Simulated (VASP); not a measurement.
# SiTe2: equation of state with LDA

SiTe2:

```xyz
3
Lattice="3.7160 0.0000 0.0000 -1.8580 3.2181 0.0000 0.0000 0.0000 6.5365" Properties=species:S:1:pos:R:3 pbc="T T T"
Te    1.8580    1.0727    1.6333
Te    0.0000    2.1454    4.9032
Si    0.0000    0.0000    0.0000
```

The cell comes from a database or a generator and needn't be the stable form of this composition.

- Program: VASP 6.6.1
- Task: equation of state
- Functional: LDA
- Potentials or basis: VASP PAW LDA potentials, release 64 (Te, Si)
- Cutoff: 520 eV
- k mesh: 8 × 8 × 4
- Occupations: fermi-dirac, width 0.05 eV
- Spin: no spin polarisation
- Ladder: gaps
- Further INCAR settings: ALGO = Normal; EDIFF = 1e-07

The equilibrium volume is 26.04 Å³/atom and the bulk modulus at fixed shape and positions is 67 GPa. The pressure derivative of the bulk modulus is 4.6 (rough: it moves with the points fitted).

Energy against volume, from the lowest point:
```tsv
volume (Å³/atom)	energy (meV/atom)
25.013	9.17
25.535	2.16
26.056	0.00
26.577	2.18
27.098	8.24
```

All runs of the series together: 80 s on 1 thread of Intel(R) Xeon(R) Platinum 8488C (Sapphire Rapids), on a shared host.

Caveat: the cell was scaled at fixed shape and fractional positions, which overstates the stiffness of a crystal with free parameters, most of all of layers and chains. Spin-orbit coupling is left out, which matters for the levels of Te.
